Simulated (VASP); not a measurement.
# Li31O16 (a cell with a defect) in VASP: electric field gradients with HSE06

Aim: the electric field gradients of Li31O16 (a cell with a defect) with HSE06.

All numbers are computed with VASP 6.6.1; they aren't measurements. Logs are shortened: lines on timing, memory, paths and dates and some standing lists are left out, and cuts for length are marked.

### 1 The cell of the first run

The cell holds a defect, 47 atoms: a = 8.013 Å, b = 8.013 Å, c = 8.013 Å, α = 109.47°, β = 109.47°, γ = 109.47°.

### 2 Electric field gradients, HSE06, collinear spin

The input, POSCAR:

```
Li31O16
1.0
   -4.6262097392      4.6262097392      4.6262097392
    4.6262097392     -4.6262097392      4.6262097392
    4.6262097392      4.6262097392     -4.6262097392
Li O
31 16
Direct
    0.0035100588     -0.0028439652      0.2550276949
    0.0036798316      0.2532953488     -0.0007272683
   -0.0067599900      0.4990692378      0.7456960697
   -0.0064636767      0.7451438945      0.5009869153
    0.2495258105     -0.0013047462     -0.0003136033
    0.2494914321      0.2428545236      0.7457105209
    0.2494816144      0.7449560653      0.2451674026
    0.5054867785      0.0010578332      0.7570077254
    0.4955617465      0.2431563525      0.5010157077
    0.4953761106      0.4991186456      0.2452006382
    0.5059007603      0.7554727466      0.0020157774
    0.7501078040     -0.0002741288      0.5001242636
    0.7475295510      0.2531291277      0.2550218142
    0.7491210643      0.4991324640     -0.0002941938
    0.7514455537      0.7551017972      0.7570118694
   -0.0006630239     -0.0011426392      0.7486657694
    0.0234829243      0.2730749940      0.4973438989
    0.0173948220      0.4989931100      0.2668801200
   -0.0006321415      0.7491050108     -0.0013168572
    0.2494930508     -0.0101923215      0.4980585038
    0.2494050386      0.2668780820      0.2667615622
    0.2494791133      0.4990797487     -0.0119361984
    0.2494376576      0.7249918794      0.7233682886
    0.4995261066     -0.0009004709      0.2488056711
    0.4995243735      0.2489899052     -0.0012878718
    0.4753397345      0.4990402170      0.7232835410
    0.4814909315      0.7311094371      0.4989034380
    0.7586824299      0.0082859221      0.0072754060
    0.7492535106      0.2489352839      0.7486909392
    0.7402002446      0.4990953838      0.4980718579
    0.7495225623      0.7491463046      0.2488300188
    0.0025863365      0.0023680746      0.0027287191
    0.0006021172      0.2502132463      0.7476567305
   -0.0176175035      0.4991383008      0.4992592428
   -0.0003445696      0.7459765853      0.2496188826
    0.2495245703     -0.0039147153      0.7485323322
    0.2495284497      0.2319765736      0.4992139313
    0.2494453228      0.4990159709      0.2324264111
    0.2495175654      0.7480618063     -0.0034738018
    0.4992659354     -0.0041558410      0.4994801906
    0.4963430171      0.2492242221      0.2495842904
    0.4984390165      0.4991208397     -0.0034639959
    0.5165930987      0.7662324527      0.7664080629
    0.7524935110      0.0021121053      0.2514220496
    0.7527597745      0.2521399210      0.0027214539
    0.7464700911      0.4991017124      0.7484864759
    0.7462187877      0.7488615027      0.4994711707
```

The input, INCAR.step1:

```
SYSTEM = Li31O16
PREC = Accurate
ENCUT = 520
ISMEAR = -1
SIGMA = 0.01
LREAL = Auto
LASPH = .True.
NELM = 150
ALGO = Normal
ISIF = 2
LWAVE = .True.
LCHARG = .False.
ISPIN = 2
MAGMOM = 0 0 0 0 0 0 0 0 0 0 0 0 0 0 0 0 0 0 0 0 0 0 0 0 0 0 0 0 0 0 0 0.04 0.09 0.08 0.05 0.06 0.08 0.17 0.09 0.04 0.05 0.09 0.08 0.06 0.04 0.06 0.04
LORBIT = 11
NUPDOWN = 1.0
GGA = PE
EDIFF = 1E-5
NBANDS = 128
LUSENCCL = .False.
```

The input, INCAR.step2:

```
SYSTEM = Li31O16
PREC = Accurate
ENCUT = 520
EDIFF = 1E-8
ISMEAR = -1
SIGMA = 0.01
LREAL = Auto
LASPH = .True.
NELM = 150
ALGO = Normal
ISIF = 2
LWAVE = .False.
LCHARG = .False.
ISPIN = 2
MAGMOM = 0 0 0 0 0 0 0 0 0 0 0 0 0 0 0 0 0 0 0 0 0 0 0 0 0 0 0 0 0 0 0 0.04 0.09 0.08 0.05 0.06 0.08 0.17 0.09 0.04 0.05 0.09 0.08 0.06 0.04 0.06 0.04
LORBIT = 11
NUPDOWN = 1.0
GGA = PE
LHFCALC = .True.
HFSCREEN = 0.2079
PRECFOCK = Fast
LEFG = .True.
ISTART = 1
NBANDS = 128
LUSENCCL = .False.
```

The input, KPOINTS:

```
regular mesh
0
Gamma
  1 1 1
  0 0 0
```

Potentials or basis: VASP PAW PBE potentials, release 64 (Li_sv, O).

On the command line:

```sh
$ cat potpaw_PBE.64/Li_sv/POTCAR potpaw_PBE.64/O/POTCAR > POTCAR
$ cp INCAR.step1 INCAR
$ mpirun -np 1 vasp_std > vasp.out
$ cp INCAR.step2 INCAR
$ mpirun -np 1 vasp_std > vasp.out
```

OUTCAR:

```text
SYSTEM = Li31O16
   PREC = Accurate
   ENCUT = 520
   EDIFF = 1E-8
   ISMEAR = -1
   LREAL = Auto
   LASPH = .True.
   NELM = 150
   ISIF = 2
   ISPIN = 2
   LORBIT = 11
   NUPDOWN = 1.0
   GGA = PE
   LHFCALC = .True.
   HFSCREEN = 0.2079
   PRECFOCK = Fast
   ISTART = 1

 ion  position               nearest neighbor table
   1  0.004  0.997  0.255-  37 1.94  35 1.99  44 2.02  32 2.03  31 2.29  20 2.30  19 2.32  17 2.32
                            28 2.33  21 2.34
   2  0.004  0.253  0.999-  38 1.94  33 2.00  45 2.02  32 2.02  28 2.30  29 2.32  16 2.32  18 2.32
                            21 2.32  22 2.33
   3  0.993  0.499  0.746-  34 1.95  46 1.98  33 2.02  39 2.02  19 2.30  29 2.30  22 2.31  30 2.32
                            23 2.35  17 2.35
   4  0.994  0.745  0.501-  34 1.94  47 1.99  36 2.02  35 2.03  16 2.29  30 2.30  31 2.31  23 2.32
                            20 2.33  18 2.34
   5  0.250  0.999  1.000-  41 2.00  32 2.00  39 2.00  36 2.01  24 2.31  19 2.31  25 2.32  16 2.32
                            21 2.48  23 2.54
   6  0.249  0.243  0.746-  37 1.95  36 1.99  33 2.02  42 2.02  25 2.30  16 2.30  22 2.31  20 2.32
                            26 2.35  17 2.35
   7  0.249  0.745  0.245-  38 1.94  39 2.00  35 2.02  40 2.02  20 2.30  24 2.32  19 2.32  27 2.32
                            18 2.32  22 2.33
   8  0.505  0.001  0.757-  43 1.94  45 1.99  36 2.02  40 2.03  25 2.29  28 2.30  29 2.31  23 2.32
                            20 2.33  27 2.34
   9  0.496  0.243  0.501-  37 1.94  40 1.99  46 2.02  41 2.03  29 2.29  20 2.30  24 2.31  26 2.32
[... 69 lines left out ...]
  46  0.746  0.499  0.748-   3 1.98  30 1.99  14 2.01  19 2.01  29 2.01   9 2.02  15 2.02  26 2.11

  47  0.746  0.749  0.499-  30 1.98   4 1.99  12 2.00  16 2.01  10 2.02  31 2.02  15 2.03  27 2.08

  LATTYP: Found a body centered cubic cell.
 ALAT       =     9.2524194784

  Lattice vectors:

 A1 = (  -4.6262097392,   4.6262097392,   4.6262097392)
 A2 = (   4.6262097392,  -4.6262097392,   4.6262097392)
 A3 = (   4.6262097392,   4.6262097392,  -4.6262097392)

Analysis of symmetry for initial positions (statically):
=====================================================================
 Subroutine PRICEL returns:
 Original cell was already a primitive cell.

 Routine SETGRP: Setting up the symmetry group for a
 body centered cubic supercell.

 Subroutine GETGRP returns: Found  1 space group operations
 (whereof  1 operations were pure point group operations)
 out of a pool of 48 trial point group operations.

The static configuration has the point symmetry C_1 .

Analysis of symmetry for dynamics (positions and initial velocities):
=====================================================================
 Subroutine PRICEL returns:
[... 499 lines left out ...]
      1.16361      5.73588      3.45399         0.009038     -0.016162     -0.009272
      1.16856      3.46679      5.72583         0.003906     -0.004745      0.002952
      8.09057      1.15894      1.14977         0.006726     -0.010643      0.005944
      3.41911      3.48052     -1.17212        -0.017026      0.008625     -0.013125
[... 39 lines left out ...]
      2.31828      4.60703      2.29962        -0.001025      0.015171      0.000501
      2.32288      2.29843      4.60590        -0.002377     -0.028227     -0.010168
 -----------------------------------------------------------------------------------
    total drift:                               -0.052786     -0.012076     -0.012191

  FREE ENERGIE OF THE ION-ELECTRON SYSTEM (eV)
  ---------------------------------------------------
  free  energy   TOTEN  =      -261.0513847071 eV

  energy  without entropy=     -261.0513847071  energy(sigma->0) =     -261.05138471

 Electric field gradients (V/A^2)
---------------------------------------------------------------------
 ion       V_xx      V_yy      V_zz      V_xy      V_xz      V_yz
---------------------------------------------------------------------
   1       0.098    -0.227     0.129    -0.085    -0.068    -0.205
   2       0.102     0.102    -0.205     0.171    -0.172    -0.172
   3       0.103    -0.197     0.094    -0.079     0.017     0.084
   4       0.131     0.093    -0.225     0.074    -0.203     0.088
   5      -0.843     0.421     0.422    -0.004    -0.003    -0.099
   6      -0.196     0.102     0.094    -0.079     0.081     0.012
[... 39 lines left out ...]
  46       0.507    -1.567     1.060     5.611    -8.391    -5.806
  47       0.320    -2.879     2.559    12.956    -9.146    -5.136
---------------------------------------------------------------------

 Electric field gradients after diagonalization (V/A^2)
 (convention: |V_zz| > |V_xx| > |V_yy|)
----------------------------------------------------------------------
 ion       V_xx      V_yy      V_zz     asymmetry (V_yy - V_xx)/ V_zz
----------------------------------------------------------------------
   1       0.229     0.117    -0.346       0.322
   2      -0.307    -0.068     0.375       0.636
   3       0.124     0.114    -0.238       0.041
   4       0.232     0.113    -0.345       0.344
   5       0.521     0.322    -0.843       0.236
   6       0.126     0.110    -0.236       0.071
[... 39 lines left out ...]
  46      -7.612    -5.892    13.504       0.127
  47     -14.702    -3.751    18.452       0.593
----------------------------------------------------------------------

           NMR quadrupolar parameters

 Cq : quadrupolar parameter    Cq=e*Q*V_zz/h
 eta: asymmetry parameters     (V_yy - V_xx)/ V_zz
 Q  : nuclear electric quadrupole moment in mb (millibarn)
----------------------------------------------------------------------
 ion       Cq(MHz)       eta       Q (mb)
----------------------------------------------------------------------
   1      -0.001       0.322       1.000
   2       0.001       0.636       1.000
   3      -0.001       0.041       1.000
   4      -0.001       0.344       1.000
   5      -0.002       0.236       1.000
   6      -0.001       0.071       1.000
[... 39 lines left out ...]
  46       0.033       0.127       1.000
  47       0.045       0.593       1.000
----------------------------------------------------------------------

 total charge

# of ion       s       p       d       tot
------------------------------------------
    1        2.033   0.092   0.000   2.125
    2        2.033   0.092   0.000   2.125
    3        2.033   0.091   0.000   2.125
    4        2.033   0.092   0.000   2.125
    5        2.031   0.086   0.000   2.118
    6        2.033   0.091   0.000   2.125
[... 39 lines left out ...]
   46        1.540   3.508   0.000   5.048
   47        1.540   3.512   0.000   5.052
--------------------------------------------------
tot         87.655  58.923   0.000 146.578

 magnetization (x)

# of ion       s       p       d       tot
------------------------------------------
    1       -0.000  -0.001   0.000  -0.001
    2       -0.001  -0.002   0.000  -0.002
    3       -0.001  -0.001   0.000  -0.002
    4       -0.000  -0.001   0.000  -0.001
    5       -0.000  -0.001   0.000  -0.001
    6       -0.001  -0.001   0.000  -0.002
[... 39 lines left out ...]
   46        0.001   0.048   0.000   0.049
   47        0.001   0.038   0.000   0.038
--------------------------------------------------
tot          0.003   0.908   0.000   0.912
```

Run time: 9 min. Hardware: 1 × NVIDIA H100 80GB with 1 thread of AMD EPYC 7R13 (Zen 3), shared host; peak memory 1.5 GiB.

Results:

```yaml
Free_energy: -261.0514 eV
Largest_force: 0.086 eV/Å
Net_moment: 1.00 μB per cell
Site_moments: Li -0.00; O +0.04, +0.08, +0.07, +0.05, +0.14 (each value once) μB
Largest_electric_field_gradient_by_atom: Li -0.3, +0.4, -0.2, -0.8, -0.1, +1.6, +1.0, +0.1, +1.1 (each value once); O +18.5, +29.0, +29.9, +18.7, +13.6, +30.0, +51.7, +29.3, +29.4, +29.7, +13.0, +18.4, +13.5 (each value once) V/Å²
Valence_electrons_inside_the_program's_atomic_spheres: Li 2.12, 2.11, 2.13 (each value once); O 5.05, 5.04, 5.07 (each value once)
```

Forces in eV/Å, atoms in the order of the input:
```
Li  -0.007 -0.004 -0.009
Li  -0.015 -0.017 -0.057
Li   0.009 -0.016 -0.009
Li   0.004 -0.005  0.003
Li   0.007 -0.011  0.006
Li  -0.017  0.009 -0.013
Li   0.064 -0.018  0.016
Li   0.007 -0.005  0.003
Li  -0.009  0.008  0.003
Li  -0.016  0.060  0.019
Li   0.010  0.005  0.014
Li  -0.013 -0.010 -0.015
Li  -0.005 -0.007 -0.006
Li  -0.013  0.009  0.006
Li  -0.004  0.007  0.008
Li  -0.020  0.009 -0.013
Li  -0.013 -0.014 -0.021
Li   0.025 -0.070 -0.030
Li   0.009 -0.018 -0.011
Li  -0.001  0.006  0.000
Li  -0.072  0.027 -0.030
Li  -0.049 -0.050  0.051
Li   0.027 -0.013  0.019
Li   0.008  0.007  0.017
Li  -0.021  0.011 -0.012
Li  -0.012  0.024  0.016
Li   0.030  0.031  0.070
Li   0.005  0.007  0.004
Li   0.005 -0.018 -0.013
Li   0.008 -0.002 -0.005
Li   0.004  0.011  0.016
O    0.015 -0.004  0.025
O    0.036  0.038  0.027
O   -0.004  0.020  0.002
O   -0.021  0.014  0.007
O    0.017 -0.006  0.003
O    0.022 -0.004  0.001
O    0.001 -0.003  0.010
O   -0.025  0.042 -0.044
O   -0.026 -0.004 -0.010
O    0.016 -0.022  0.007
O    0.040 -0.025 -0.041
O   -0.005 -0.006 -0.017
O    0.005  0.006 -0.014
O    0.001  0.013  0.029
O   -0.001  0.015  0.001
O   -0.002 -0.028 -0.010
```

Electric field gradients, principal values (V/Å²):
| atom | least | middle | greatest (by size) |
| --- | --- | --- | --- |
| 1 Li | 0.117 | 0.229 | -0.346 |
| 2 Li | -0.068 | -0.307 | 0.375 |
| 3 Li | 0.114 | 0.124 | -0.238 |
| 4 Li | 0.113 | 0.232 | -0.345 |
| 5 Li | 0.322 | 0.521 | -0.843 |
| 6 Li | 0.110 | 0.126 | -0.236 |
| 7 Li | -0.077 | -0.306 | 0.383 |
| 8 Li | 0.113 | 0.232 | -0.345 |
| 9 Li | 0.111 | 0.233 | -0.343 |
| 10 Li | -0.073 | -0.306 | 0.378 |
| 11 Li | 0.113 | 0.126 | -0.239 |
| 12 Li | 0.349 | 0.499 | -0.848 |
| 13 Li | 0.118 | 0.231 | -0.348 |
| 14 Li | 0.327 | 0.520 | -0.846 |
| 15 Li | 0.113 | 0.233 | -0.346 |
| 16 Li | 0.061 | 0.073 | -0.135 |
| 17 Li | -0.523 | -1.104 | 1.626 |
| 18 Li | -0.412 | -0.630 | 1.042 |
| 19 Li | 0.060 | 0.078 | -0.138 |
| 20 Li | -0.061 | -0.085 | 0.147 |
| 21 Li | -0.402 | -0.630 | 1.031 |
| 22 Li | -0.185 | -0.206 | 0.391 |
| 23 Li | -0.519 | -1.119 | 1.637 |
| 24 Li | 0.057 | 0.065 | -0.123 |
| 25 Li | 0.059 | 0.076 | -0.135 |
| 26 Li | -0.521 | -1.116 | 1.636 |
| 27 Li | -0.420 | -0.631 | 1.051 |
| 28 Li | -0.040 | -0.109 | 0.149 |
| 29 Li | 0.061 | 0.074 | -0.136 |
| 30 Li | -0.057 | -0.088 | 0.146 |
| 31 Li | 0.055 | 0.068 | -0.123 |
| 32 O | -3.746 | -14.733 | 18.480 |
| 33 O | -13.040 | -15.932 | 28.972 |
| 34 O | -13.048 | -16.875 | 29.923 |
| 35 O | -3.826 | -14.832 | 18.658 |
| 36 O | -5.938 | -7.643 | 13.581 |
| 37 O | -13.107 | -16.934 | 30.041 |
| 38 O | -25.802 | -25.881 | 51.684 |
| 39 O | -13.346 | -15.994 | 29.340 |
| 40 O | -3.765 | -14.726 | 18.491 |
| 41 O | -3.844 | -14.843 | 18.688 |
| 42 O | -13.349 | -16.002 | 29.351 |
| 43 O | -12.871 | -16.851 | 29.723 |
| 44 O | -5.762 | -7.285 | 13.047 |
| 45 O | -3.719 | -14.722 | 18.441 |
| 46 O | -5.892 | -7.612 | 13.504 |
| 47 O | -3.751 | -14.702 | 18.452 |

Caveat: the k points lie up to 0.96 Å⁻¹ apart, too coarse for converged energies, forces and pressures; without QUAD_EFG the Cq values of the log hold for a quadrupole moment of 1 mb, not for the nuclei; the PAW data sets were made with another functional, which shifts forces and pressure a little; the total moment is fixed, so each spin has its own Fermi level and the state may be an excited one.
